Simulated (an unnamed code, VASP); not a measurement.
# TiS2 in two plane-wave programs, part 2 of 2

One calculation is typed for both programs; each brings its own data sets. How far apart do they land? The cell is taken from a series of runs on this material, whose earlier steps may have relaxed, scaled, displaced or heated it; both programs get it as it stands.

VASP 6.6.1 and the unnamed code.

So far: The structure; VASP: zone-centre phonons, PBE with D3(BJ).

**3. The unnamed code: zone-centre phonons, PBE with D3(BJ)**

Level of this step: the unnamed code beside VASP: Kohn-Sham DFT, plane waves, PBE with D3(BJ) (unnamed code).

The unnamed code runs on its PAW soft_1 files.

The same cell, functional, mesh and smearing now go to the unnamed code, which takes its cutoff from its data sets.

input.yaml reads:

```yaml
crystal:
  lattice:
    - [3.2597413843, 0.0, 0.0]
    - [-1.6298706922, 2.8230188486, 0.0]
    - [0.0, 0.0, 5.5922129085]
  atoms:
    - { symbol: S, position: [0.3333333333, 0.6666666667, 0.2628478506] }
    - { symbol: S, position: [0.6666666667, 0.3333333333, 0.7371521494] }
    - { symbol: Ti, position: [0.0, 0.0, 0.0] }
kpoints:
  mp_grid: { grid: [15, 15, 8] }
hamiltonian:
  xc: pbe
  dispersion: d3bj
  pseudopotentials: { kind: paw, paw: { folder: soft_1 } }
scf:
  occupations: { method: methfessel_paxton, width: 0.2 }
output:
  eigenvalues: true
phonons:
  method: dfpt
```

Started as:

```sh
$ dft run input.yaml --threads 4 --pin off --max-ram 10240MiB --backend cpu --events-out ev --progress --plain --runs-dir out
```

Numbers of over 12 decimals in the logs are rounded to 6 here.

The log of the run:

```text
Engine: dft, x86_64-unknown-linux-gnu
Pseudopotentials: kind: paw
Pseudopotential: S, paw, valence charge 6, recommended cutoff 420 eV (normal), soft_1/S.paw
Pseudopotential: Ti, paw, valence charge 12, recommended cutoff 420 eV (normal), soft_1/Ti.paw
Functional definition: PBE
  parameter kappa = 0.804
  parameter beta = 0.066725
  exchange = pbe_x(kappa = kappa, mu = beta*pi^2/3)
  correlation = pbe_c(beta = beta)
Crystal: 3 atoms, lattice volume = 51.461 Å³
Basis set: ecut = 420 eV, 1039 PW (Γ), exchange–correlation on 48×48×80 points (8 copies of the dense FFT grid, shifted against one another)
Bands: 16, of which v1, the nominal top of the filled ones, is band 12 counted from 1 (11 counted from 0)
Symmetry: 12 space group operations
k-points: 488 of 1800 (irreducible under 2 space group operations, time reversal used)
Non-local potential: S, projectors of the file, l = 0: 2, l = 1: 2, l = 2: 1
Non-local potential: Ti, projectors of the file, l = 0: 3, l = 1: 2, l = 2: 3, l = 3: 1
PAW form: soft (Blöchl's): semilocal exchange-correlation on the pseudo side does not see the compensation charge
PAW one-centre angular grid: S, 110 points (default); XC on 64 Gauss nodes
PAW one-centre angular grid: Ti, 590 points (default); XC on 64 Gauss nodes
Initial density: superposition of atomic densities (chi_scale 0.1, normalization cell, long waves kept (reshape's long-wave potential 0.06 eV rms))
Initial wavefunctions: pseudopotential atomic-orbital guess
Functional: x = pbe(κ = 0.804, μ = 0.219515), c = pbe(β = 0.066725)
SCF iter   1: F=—  HF=-4311.182819 eV  |F-HF|=—  |Δ(HF+E_count)|=         —  Δρ=1.12e-1  dr2=2.04e1  ethr=3.10e-3  ⟨swp⟩=5.5  Hψ=42010  notcnv=0
preconditioner: auto → Kerker (q_TF=auto, 2.403 Å⁻¹)  [metal: Δε(μ)=0.022 eV  Ē_g=6.681 eV  σ=0.200 eV  W_gap=0.09  n_scr=10 (ndim 8)  ℏωp=20.7 eV  f_vac=0.000  D(μ)=1.26/eV (n_scr^D=2)]
SCF iter   2: F=—  HF=-4309.685329 eV  |F-HF|=—  |Δ(HF+E_count)|=    1.50e0  S|Δr|=    0.00e0  Δρ=5.79e-2  dr2=6.78e0  ethr=3.10e-3  ⟨swp⟩=2.8  Hψ=14541  notcnv=0
SCF iter   3: F=—  HF=-4308.820479 eV  |F-HF|=—  |Δ(HF+E_count)|=   8.65e-1  S|Δr|=    0.00e0  Δρ=1.20e-2  dr2=2.59e-1  ethr=3.10e-3  ⟨swp⟩=3.2  Hψ=13874  notcnv=0  defer=3
SCF iter   4: F=—  HF=-4308.786232 eV  |F-HF|=—  |Δ(HF+E_count)|=   3.42e-2  S|Δr|=    0.00e0  Δρ=4.31e-3  dr2=1.34e-2  ethr=1.08e-3  ⟨swp⟩=1.6  Hψ=11780  notcnv=0
SCF iter   5: F=—  HF=-4308.787538 eV  |F-HF|=—  |Δ(HF+E_count)|=   1.31e-3  S|Δr|=    0.00e0  Δρ=1.85e-3  dr2=2.47e-3  ethr=5.60e-5  ⟨swp⟩=2.1  Hψ=11109  notcnv=0
SCF iter   6: F=—  HF=-4308.788039 eV  |F-HF|=—  |Δ(HF+E_count)|=   5.00e-4  S|Δr|=    0.00e0  Δρ=5.57e-4  dr2=2.17e-4  ethr=1.03e-5  ⟨swp⟩=2.4  Hψ=11154  notcnv=0
SCF iter   7: F=—  HF=-4308.788070 eV  |F-HF|=—  |Δ(HF+E_count)|=   3.11e-5  S|Δr|=    0.00e0  Δρ=9.76e-5  dr2=7.62e-6  ethr=9.04e-7  ⟨swp⟩=2.5  Hψ=12969  notcnv=0
SCF iter   8: F=—  HF=-4308.788076 eV  |F-HF|=—  |Δ(HF+E_count)|=   6.07e-6  S|Δr|=    0.00e0  Δρ=2.12e-5  dr2=2.85e-7  ethr=3.17e-8  ⟨swp⟩=2.1  Hψ=11296  notcnv=0
SCF iter   9: F=—  HF=-4308.788076 eV  |F-HF|=—  |Δ(HF+E_count)|=   4.53e-7  S|Δr|=    0.00e0  Δρ=8.71e-6  dr2=5.60e-8  ethr=1.19e-9  ⟨swp⟩=2.1  Hψ=11283  notcnv=0
SCF iter  10: F=—  HF=-4308.788076 eV  |F-HF|=—  |Δ(HF+E_count)|=  7.30e-10  S|Δr|=    0.00e0  Δρ=1.03e-6  dr2=5.60e-10  ethr=2.33e-10  ⟨swp⟩=2.7  Hψ=11565  notcnv=0
SCF iter  11: F=—  HF=-4308.788076 eV  |F-HF|=—  |Δ(HF+E_count)|=  5.46e-10  S|Δr|=    0.00e0  Δρ=2.56e-7  dr2=3.22e-11  ethr=2.33e-12  ⟨swp⟩=2.3  Hψ=13855  notcnv=0
SCF iter  12: F=-4308.788076 eV  HF=-4308.788076 eV  |F-HF|=9.09e-13  |Δ(HF+E_count)|=  4.37e-11  S|Δr|=    0.00e0  Δρ=5.97e-8  dr2=2.29e-12  ethr=1.00e-12  ⟨swp⟩=7.2  Hψ=36966  notcnv=0
the search or the solves at the SCF's close seem to have found levels that the self-consistency loop had missed (the run counts 6). By its estimate they hold under 1e-12 electrons; where the run keeps them, the occupations were computed again with them
SCF 1 converged in 12 iterations: F = -4308.788076 eV  dr2 = 2.29e-12
  greatest PAW one-centre occupation: 0.999 electrons in one spin orbital (limit 2), on the Ti atom at site 2 (counted from 0), in its partial waves of l = 0
DFPT response loops at Γ: preconditioner auto → Kerker (q_TF=auto, 2.403 Å⁻¹) (partly filled bands, converged f_vac=0.001); β = 1.00, the filter's whole step (`scf.mixing.beta` (0.50) is not read by the response loops under this deck's `scf.mixing.preconditioner`; to damp them name `kerker` or `kerker_dos`, under which they read `scf.mixing.beta`, and type it under 1.00, their step now; both keys bind the ground state too); Broyden in place of MSR1
SCF converged after 12 iterations
Stability not checked: this state was not tested for a lower state beside it, because cold or Methfessel-Paxton smearing, or corrected tetrahedra, fill the levels in a way that the test cannot read (fill_not_monotonic; see scf.lower_state_search)
Free energy (F): -4308.788076 eV
Harris-Foulkes:  -4308.788076 eV  (|F-HF|=9.09e-13)
Internal energy: -4308.788543 eV  (E = F + TS)
E sigma→0 (E₀):  -4308.788193 eV
Entropy (-TS):   0.000467 eV (0.156 meV/atom)
Fermi energy:    9.271391 eV
--- Per-component energies (eV) ---
  E_band       = -179.138176
  E_kinetic    = 494.082360
  E_local      = -1521.128714  (includes V_loc(G=0)·N_el)
  E_nonlocal   = 128.760440
  E_hartree    = 611.961352
  E_xc         = -295.719779
  E_vxc        = -313.266409  (∫ρ·V_xc dr)
  E_paw        = -2258.357979  (= ΣΔE_a)
  E_vpaw       = -191.508490  (= ΣTr[D̂ρ^β])
  E_aug_tail   = -0.000077  (compensation charges beyond the density's cutoff)
  E_ewald      = -1467.094884
  E_disp       = -1.291262  (pairwise vdW)
  E_smearing   = 0.000467  (= −TS)
  E_closure    = 0.000000  (closes the sum)
  Σ components = -4308.788076   (vs F -4308.788076, Δ=0.00e0)
--- Band table (eV; the first three rows and the last of 488) ---
  k-point 0: bands = [... 8 lower, 6.7645, 9.3274, 9.7411, 9.7411, 10.0051, 10.0051, 10.0150, 12.9296]
  k-point 1: bands = [... 8 lower, 6.7734, 8.7786, 9.6995, 9.6995, 10.0022, 10.0022, 10.3541, 12.9938]
  k-point 2: bands = [... 8 lower, 6.7954, 7.8634, 9.6045, 9.6045, 9.9937, 9.9937, 10.6994, 13.1478]
  k-point 487: bands = [... 8 lower, 5.7745, 6.2266, 6.5500, 7.3981, 10.4755, 11.0681, 11.5803, 12.4189]
--- Phonons (Γ-DFPT): 4 representative perturbations + reference, on 488 of 1800 k-points (Σ response iterations 12) ---
  k mesh reduced under 2 symmetry operations, with k and −k counted as one. Each operation leaves every solved perturbation unchanged. A smaller set is not used because it would not reduce the number of displacements times k-points to solve
  ASR residual: 1.649e-5 → 0.000e0 eV/Å²; symmetrization residual: 5.928e-6 eV/Å²
  pairwise dispersion correction: d3bj (s6 = 1.0, s8 = 0.7875, a1 = 0.4289, a2_bohr = 4.4407), with the weights of each atom's references fixed at the reference crystal's, and the forces and stress that the weights' published response gives there kept as a pressure on the atom's counted neighbours (hamiltonian.dispersion)
  ASR residual per site (eV/Å²): 1.08e-5 1.08e-5 1.65e-5
  Γ frequencies (cm⁻¹): 0.00 0.00 0.00 186.56 186.56 244.51 244.51 353.02 403.47
  non-analytic LO–TO correction: not included (Born effective charges unavailable; polar crystals: no LO–TO splitting at Γ)
```

It took 93 s on 4 threads of Intel Xeon at 2.50GHz (Skylake/Cascade Lake), shared host; peak memory 1.4 GiB.

In the SCF lines HF is the Harris–Foulkes energy and dr2 the Hartree energy of the density residual, in eV; the loop may stop once dr2 is under the threshold and the program's other checks hold. Hψ counts applications of the Hamiltonian.

**4. Differences**

Known differences besides the potentials themselves: the cutoff is 420 eV in the unnamed code and 500 eV in VASP; the unnamed code takes the dispersion share of the force constants at frozen C6 weights, VASP differentiates the full forces; VASP uses finite displacements, the unnamed code perturbation theory. Total energies have different zeros and are not compared.

The two programs side by side:

```tsv
quantity	unnamed code	VASP	difference
optical mode 1 to 2 (cm⁻¹)	186.6	187.1	-0.31 %
optical mode 3 to 4 (cm⁻¹)	244.5	244.6	-0.05 %
optical mode 5 (cm⁻¹)	353.0	353.0	-0.01 %
optical mode 6 (cm⁻¹)	403.5	404.5	-0.26 %
```

Modes are paired by rising frequency, not by their patterns, so a pair may set unlike modes beside each other; they are those without the splitting of longitudinal modes.

**5. Outcome**

```yaml
r_m_s_difference_of_the_optical_zone_centre_modes_each_program_s_sorted_by_frequency_zone_centre_phonons_pbe_with_d3_bj: 0.56 cm⁻¹
```

What this shows: The r.m.s. difference of the optical zone-centre modes, each program's sorted by frequency is 0.56 cm⁻¹ (zone-centre phonons, PBE with D3(BJ)). Such differences can come from data sets, numerical settings and the points named under the comparisons, not from the functional's error against experiment.

[Lines on the potential files, build, host, timing and source positions are cut from VASP's logs without a mark.]

[Logs are printed without paths, hosts, clocks, repeated set-up lines and the standing remarks that a program may print on its own settings, such as how far it seeks lower states.]

[Hosts, paths, dates, database ids (printed as entryN), source tags and the programs' standing remarks are cut or masked in the printed files.]

[VASP runs that did not converge can be left out without a line of their own.]
